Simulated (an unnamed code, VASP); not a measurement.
## C (Graphite): VASP beside the unnamed code

Wanted: the spread between two codes on one cell, functional and k mesh. The structure shown comes from an earlier run, which isn't shown and may have moved the atoms alone.

Main program and level: unnamed code; plane waves, with VASP 6.6.1 beside it; PBEsol.

### 1. Set-up

It takes space group P6_3/mmc (No. 194, hexagonal). The conventional cell has a = 2.459 Å, b = 2.459 Å, c = 7.280 Å, α = 90.00°, β = 90.00°, γ = 120.00°. Nearest to C lie 3 C at 1.42 Å. Nearest to C lie 3 C at 1.42 Å.

Structure file:

```cif
data_structure
_symmetry_space_group_name_H-M 'P 1'
_symmetry_Int_Tables_number 1
_cell_length_a 2.4587
_cell_length_b 2.4587
_cell_length_c 7.2797
_cell_angle_alpha 90.000
_cell_angle_beta 90.000
_cell_angle_gamma 120.000
_cell_volume 38.11
loop_
_atom_site_label
_atom_site_type_symbol
_atom_site_fract_x
_atom_site_fract_y
_atom_site_fract_z
_atom_site_occupancy
C1 C 0.00000 0.00000 0.75000 1
C2 C 0.00000 0.00000 0.25000 1
C3 C 0.33333 0.66667 0.75000 1
C4 C 0.66667 0.33333 0.25000 1
```

### 2. The unnamed code: elastic constants, PBEsol

The unnamed code runs on its PAW soft_1 files.

Elastic constants are differences of stresses under small strains, so they test the stress and the mesh.

Input file input.yaml:

```yaml
crystal:
  lattice:
    - [2.4587154605, 0.0, 0.0]
    - [-1.2293577303, 2.1293100495, 0.0]
    - [0.0, 0.0, 7.2796972375]
  atoms:
    - { symbol: C, position: [0.0, 0.0, 0.75] }
    - { symbol: C, position: [0.0, 0.0, 0.25] }
    - { symbol: C, position: [0.3333333333, 0.6666666667, 0.75] }
    - { symbol: C, position: [0.6666666667, 0.3333333333, 0.25] }
kpoints:
  mp_grid: { grid: [24, 24, 8] }
hamiltonian:
  xc: pbesol
  pseudopotentials: { kind: paw, paw: { folder: soft_1 }, xc_functional: pbe }
scf:
  occupations: { method: fermi_dirac, width: 0.15 }
output:
  forces: true
  stress: true
  eigenvalues: true
elastic:
  mode: relaxed_ion
  amplitude: 0.01
  stencil: two_point
basis:
  ecutwfc: 320
```

The run is started by

```
> dft run input.yaml --threads 4 --pin off --max-ram 8192MiB --backend cpu --events-out ev --progress --plain --runs-dir out
```

Numbers of over 12 decimals in the logs are rounded to 6 here.

What it wrote:

```text
Warning: basis.ecutwfc = 320 eV is below the records' recommended 420 eV, and the density's cutoff is lower with it unless basis.ecutrho_ratio is high enough to keep the records' density cutoff: compare with a run at a higher cutoff
band count auto-derived: 13 (N_el = 16.0; filled up to band 8; 12 by the electrons, moments and atoms)
Engine: dft, x86_64-unknown-linux-gnu
Pseudopotentials: kind: paw
Pseudopotential: C, paw, valence charge 4, recommended cutoff 420 eV (normal), soft_1/C.paw
Functional definition: PBEsol
  exchange = pbesol_x
  correlation = pbesol_c
Crystal: 4 atoms, lattice volume = 38.112 Å³
Basis set: ecut = 320 eV, 513 PW (Γ), exchange–correlation on 30×30×90 points (8 copies of the dense FFT grid, shifted against one another)
Bands: 13, of which v1, the nominal top of the filled ones, is band 8 counted from 1 (7 counted from 0)
Symmetry: 24 space group operations
Space group: P63/mmc (ITA 194), of the structure as read, at distance tolerance 3.4e-5 Å
k-points: 305 of 4608
Non-local potential: C, projectors of the file, l = 0: 2, l = 1: 2, l = 2: 1
PAW form: soft (Blöchl's): semilocal exchange-correlation on the pseudo side does not see the compensation charge
PAW frozen core: C, regenerated for the run's functional, and the local potential with it (the file was generated under x = pbe(κ = 0.804, μ = 0.219515), c = pbe(β = 0.066725))
PAW one-centre angular grid: C, 110 points (default); XC on 64 Gauss nodes
Initial density: superposition of atomic densities (chi_scale 0.1, normalization cell)
Initial wavefunctions: pseudopotential atomic-orbital guess
Functional: x = pbesol(κ = 0.804, μ = 0.123457), c = pbesol(β = 0.046)
SCF iter   1: F=—  HF=-988.712161 eV  |F-HF|=—  |Δ(HF+E_count)|=         —  Δρ=1.22e-1  dr2=4.96e0  ethr=3.10e-3  ⟨swp⟩=5.4  Hψ=21661  notcnv=0
preconditioner: auto → none  [metal: Δε(μ)=0.003 eV  Ē_g=17.128 eV  σ=0.150 eV  W_gap=0.00  n_scr=4 (ndim 8)  ℏωp=24.1 eV  f_vac=0.000  D(μ)=0.06/eV (n_scr^D=0)  sad-step TF]
SCF iter   2: F=—  HF=-987.519181 eV  |F-HF|=—  |Δ(HF+E_count)|=    1.19e0  Δρ=7.21e-2  dr2=2.14e0  ethr=3.10e-3  ⟨swp⟩=3.0  Hψ=10227  notcnv=0  defer=148
SCF iter   3: F=—  HF=-986.547038 eV  |F-HF|=—  |Δ(HF+E_count)|=   9.72e-1  Δρ=7.28e-3  dr2=1.10e-2  ethr=3.10e-3  ⟨swp⟩=3.4  Hψ=10898  notcnv=0  defer=140
SCF iter   4: F=—  HF=-986.555726 eV  |F-HF|=—  |Δ(HF+E_count)|=   8.69e-3  Δρ=7.33e-4  dr2=2.03e-4  ethr=6.87e-5  ⟨swp⟩=2.2  Hψ=7687  notcnv=0  defer=128
SCF iter   5: F=—  HF=-986.555932 eV  |F-HF|=—  |Δ(HF+E_count)|=   2.05e-4  Δρ=9.29e-5  dr2=2.92e-6  ethr=1.27e-6  ⟨swp⟩=2.3  Hψ=5867  notcnv=0  defer=128
SCF iter   6: F=—  HF=-986.555945 eV  |F-HF|=—  |Δ(HF+E_count)|=   1.28e-5  Δρ=1.64e-5  dr2=7.53e-8  ethr=1.82e-8  ⟨swp⟩=2.0  Hψ=6154  notcnv=0  defer=128
SCF iter   7: F=—  HF=-986.555944 eV  |F-HF|=—  |Δ(HF+E_count)|=   3.04e-7  Δρ=3.64e-6  dr2=3.73e-9  ethr=4.70e-10  ⟨swp⟩=2.0  Hψ=6233  notcnv=0  defer=128
SCF iter   8: F=—  HF=-986.555944 eV  |F-HF|=—  |Δ(HF+E_count)|=   1.14e-9  Δρ=3.69e-7  dr2=3.44e-11  ethr=2.33e-11  ⟨swp⟩=2.7  Hψ=6378  notcnv=0  defer=128
SCF iter   9: F=-986.555944 eV  HF=-986.555944 eV  |F-HF|=5.68e-13  |Δ(HF+E_count)|=  1.48e-12  Δρ=2.35e-8  dr2=7.30e-14  ethr=1.00e-12  ⟨swp⟩=6.7  Hψ=22320  notcnv=0
the search or the solves at the SCF's close seem to have found levels that the self-consistency loop had missed (the run counts 2). By its estimate they hold under 1e-12 electrons; where the run keeps them, the occupations were computed again with them
SCF 1 converged in 9 iterations: F = -986.555944 eV  dr2 = 7.30e-14
  greatest PAW one-centre occupation: 0.670 electrons in one spin orbital (limit 2), on the C atom at site 1 (counted from 0), in its partial waves of l = 0
Crystal: 4 atoms, lattice volume = 37.731 Å³
Symmetry: 8 space group operations
k-points: 785 of 4608
Initial density: handed on by an earlier stage of this run
Initial wavefunctions: pseudopotential atomic-orbital guess (no wavefunctions were taken with the density)
iter 1 solved again at ethr=5.08e-5 eV; its pass at ethr=3.10e-3 eV (dr2=8.13e-3 eV) is discarded
[...]
preconditioner: auto → none  [metal: Δε(μ)=0.037 eV  Ē_g=16.393 eV  σ=0.150 eV  W_gap=0.06  n_scr=4 (ndim 8)  ℏωp=24.2 eV  f_vac=0.072  D(μ)=0.05/eV (n_scr^D=0)]
[...]
relax step   1: F+E_penalty+E_count = -986.55614864 eV  Δ(F+E_penalty+E_count) = +0.000e0 eV  max|allowed force component| = 3.575e-5 eV/Å  Δτ_max = 0.0000 Å  (9 SCF iters, accepted)
[...]
SCF 17 converged in 9 iterations: F = -986.556149 eV  dr2 = 2.95e-14
[...]
SCF iter   9: F=-986.556149 eV  HF=-986.556149 eV  |F-HF|=0.00e0  |Δ(HF+E_count)|=  6.82e-13  Δρ=2.56e-8  dr2=9.64e-14  ethr=1.00e-12  ⟨swp⟩=5.0  Hψ=53886  notcnv=0
SCF 18 converged in 9 iterations: F = -986.556149 eV  dr2 = 9.64e-14
relax step   1: F+E_penalty+E_count = -986.55614864 eV  Δ(F+E_penalty+E_count) = +0.000e0 eV  max|allowed force component| = 3.575e-5 eV/Å  Δτ_max = 0.0000 Å  (9 SCF iters, accepted)
iter 1 solved again at ethr=1.00e-12 eV; its pass at ethr=3.10e-3 eV (dr2=1.35e-10 eV) is discarded
SCF iter   1: F=—  HF=-986.556137 eV  |F-HF|=—  |Δ(HF+E_count)|=         —  Δρ=7.60e-7  dr2=1.38e-10  ethr=1.00e-12  ⟨swp⟩=2.6  Hψ=121140  notcnv=0
SCF iter   2: F=—  HF=-986.556149 eV  |F-HF|=—  |Δ(HF+E_count)|=   1.20e-5  Δρ=4.35e-7  dr2=2.01e-10  ethr=8.64e-13 (applied; sched 1.00e-12)  ⟨swp⟩=3.6  Hψ=35184  notcnv=0
SCF iter   3: F=—  HF=-986.556149 eV  |F-HF|=—  |Δ(HF+E_count)|=  1.44e-11  Δρ=2.90e-7  dr2=2.23e-11  ethr=1.00e-12  ⟨swp⟩=2.7  Hψ=20794  notcnv=0
SCF iter   4: F=—  HF=-986.556149 eV  |F-HF|=—  |Δ(HF+E_count)|=  2.30e-11  Δρ=2.08e-7  dr2=1.05e-11  ethr=1.39e-13 (applied; sched 1.00e-12)  ⟨swp⟩=1.0  Hψ=15836  notcnv=0
SCF iter   5: F=—  HF=-986.556149 eV  |F-HF|=—  |Δ(HF+E_count)|=  2.06e-11  Δρ=1.04e-7  dr2=2.64e-12  ethr=6.56e-14 (applied; sched 1.00e-12)  ⟨swp⟩=2.0  Hψ=18439  notcnv=0
SCF iter   6: F=—  HF=-986.556149 eV  |F-HF|=—  |Δ(HF+E_count)|=  4.09e-12  Δρ=6.57e-8  dr2=1.03e-12  ethr=1.65e-14 (applied; sched 1.00e-12)  ⟨swp⟩=2.0  Hψ=18183  notcnv=0
SCF iter   7: F=—  HF=-986.556149 eV  |F-HF|=—  |Δ(HF+E_count)|=  2.50e-12  Δρ=3.24e-8  dr2=2.57e-13  ethr=6.46e-15 (applied; sched 1.00e-12)  ⟨swp⟩=2.0  Hψ=18439  notcnv=0
SCF iter   8: F=-986.556149 eV  HF=-986.556149 eV  |F-HF|=2.27e-13  |Δ(HF+E_count)|=  6.82e-13  Δρ=1.99e-8  dr2=9.43e-14  ethr=1.00e-12  ⟨swp⟩=4.0  Hψ=45935  notcnv=0
SCF 19 converged in 8 iterations: F = -986.556149 eV  dr2 = 9.43e-14
SCF converged after 9 iterations
Free energy (F): -986.555944 eV
Harris-Foulkes:  -986.555944 eV  (|F-HF|=5.68e-13)
Internal energy: -986.551483 eV  (E = F + TS)
E sigma→0 (E₀):  -986.553714 eV
Entropy (-TS):   -0.004462 eV (-1.115 meV/atom)
Fermi energy:    6.124424 eV
--- Per-component energies (eV) ---
  E_band       = -48.654317
  E_kinetic    = 354.725722
  E_local      = -676.929785  (includes V_loc(G=0)·N_el)
  E_nonlocal   = 93.014741
  E_hartree    = 221.310315
  E_xc         = -186.568814
  E_vxc        = -230.655718  (∫ρ·V_xc dr)
  E_paw        = -384.469300  (= ΣΔE_a)
  E_vpaw       = -31.430219  (= ΣTr[D̂ρ^β])
  E_aug_tail   = 0.000315  (compensation charges beyond the density's cutoff)
  E_ewald      = -407.719079
  E_core_change = 0.084402  (= ΣΔE_core)
  E_smearing   = -0.004462  (= −TS)
  E_closure    = -0.000000  (closes the sum)
  Σ components = -986.555944   (vs F -986.555944, Δ=0.00e0)
--- Forces (eV/Å), atoms counted from 1 ---
  atom   1  C      0.00000000    -0.00000000    -0.00000000
  atom   2  C     -0.00000000     0.00000000     0.00000000
  atom   3  C     -0.00000000     0.00000000     0.00000000
  atom   4  C      0.00000000     0.00000000    -0.00000000
  max |Σ_I F_I| component: 1.85e-16 eV/Å
--- Stress (GPa, compression-positive) ---
        1.192344      -0.000000       0.000000
       -0.000000       1.192344       0.000000
        0.000000       0.000000      -0.129479
  P = ⅓ Tr σ = 0.7517 GPa (7.517 kbar)
--- Band table (eV; the first three rows and the last of 305) ---
  k-point 0: bands = [... 4 lower, 3.1213, 3.1213, 3.1216, 3.1216, 9.6033, 14.4990, 14.4990, 14.5019, ... 1 higher]
  k-point 1: bands = [... 4 lower, 3.1228, 3.1228, 3.1259, 3.1259, 9.7503, 14.3831, 14.5006, 14.5012, ... 1 higher]
  k-point 2: bands = [... 4 lower, 3.1222, 3.1222, 3.1264, 3.1264, 10.1751, 13.5853, 14.4988, 14.4988, ... 1 higher]
  k-point 304: bands = [... 4 lower, -4.5518, -4.5518, 6.1172, 6.1172, 6.1263, 6.1263, 16.1653, 16.1653, ... 1 higher]
--- Elastic constants: 3 strain directions × 2 members + reference (group order 24) ---
  dense FFT box of the reference and of every strained cell: 15×15×45
  strains applied: 11, 33, 23; error gains: componentwise 1.00 (the most a stress slope's error grows in a printed constant), spectral 1.41 (1 for all six strains in a standard setting)
  C = ∂σ_k/∂η_j (tension-positive GPa; Voigt order 11 22 33 23 13 12):
       990.009    191.919      0.798      0.000      0.000     -0.000
       191.919    990.009      0.798     -0.000     -0.000     -0.000
        -0.705     -0.705     10.428      0.000      0.000     -0.000
         0.000     -0.000     -0.000      1.189     -0.000      0.000
        -0.000      0.000     -0.000     -0.000      1.189      0.000
        -0.000      0.000      0.000     -0.000      0.000    399.045
  reference stress σ⁰ (GPa):     -1.192     -1.192      0.129     -0.000     -0.000      0.000
  C* (energy form; C + prestress term) asymmetry max|C*_kj − C*_jk| = 1.809e-1 GPa — a small one proves nothing (zero by symmetry where the batch's group is 432, −43m or m−3m); a large one is finite-difference/SCF noise where every solve meets its electron count
  moduli (Voigt/Reuss/Hill, GPa): K = 263.83/10.25/137.04   G = 200.18/2.75/101.47   E = 244.14   ν = 0.203
  mechanically stable: yes (min eigenvalue of sym C = 1.19 GPa)
  strain η (Voigt 11):  stress-route row diagonal C_11 = 990.01 GPa, energy-path curvature d²(F+E_count+ΔE)/dδ²/Ω₀ = 989.78 GPa
         δ    σ_11 (GPa)             F (eV)   n_scf  n_hpsi   n_pw
    -1.000e-2     -11.3603        -986.5413732       4  148088    515   relax 6 steps, max|allowed force component| 3.16e-5 eV/Å
     1.000e-2       8.4399        -986.5474606       5  152204    526   relax 4 steps, max|allowed force component| 2.88e-6 eV/Å
  strain η (Voigt 33):  stress-route row diagonal C_33 = 10.43 GPa, energy-path curvature d²(F+E_count+ΔE)/dδ²/Ω₀ = 10.39 GPa
         δ    σ_33 (GPa)             F (eV)   n_scf  n_hpsi   n_pw
    -1.000e-2       0.0126        -986.5564015       8   89088    526   relax 0 steps, max|allowed force component| 2.04e-16 eV/Å
     1.000e-2       0.2211        -986.5557447       6   80750    526   relax 0 steps, max|allowed force component| 3.24e-16 eV/Å
  strain η (Voigt 23):  stress-route row diagonal C_44 = 1.19 GPa, energy-path curvature d²(F+E_count+ΔE)/dδ²/Ω₀ = 1.44 GPa
         δ    σ_23 (GPa)             F (eV)   n_scf  n_hpsi   n_pw
    -1.000e-2      -0.0119        -986.5561486       9  326469    518   relax 1 steps, max|allowed force component| 3.57e-5 eV/Å
     1.000e-2       0.0119        -986.5561486       8  310458    518   relax 1 steps, max|allowed force component| 3.58e-5 eV/Å
```

Wall time 2.5 min (4 threads of Intel Xeon at 2.50GHz (Skylake/Cascade Lake), shared host); peak memory 0.72 GiB.

In the SCF lines HF is the Harris–Foulkes energy and dr2 the Hartree energy of the density residual, in eV; the loop may stop once dr2 is under the threshold and the program's other checks hold. Hψ counts applications of the Hamiltonian.

(Continued in part 2 of 2.)

[Lines on the potential files, build, host, timing and source positions are cut from VASP's logs without a mark.]

[Logs are printed without paths, hosts, clocks, repeated set-up lines and the standing remarks that a program may print on its own settings, such as how far it seeks lower states.]

[Hosts, paths, dates, database ids (printed as entryN), source tags and the programs' standing remarks are cut or masked in the printed files.]

[VASP runs that did not converge can be left out without a line of their own.]
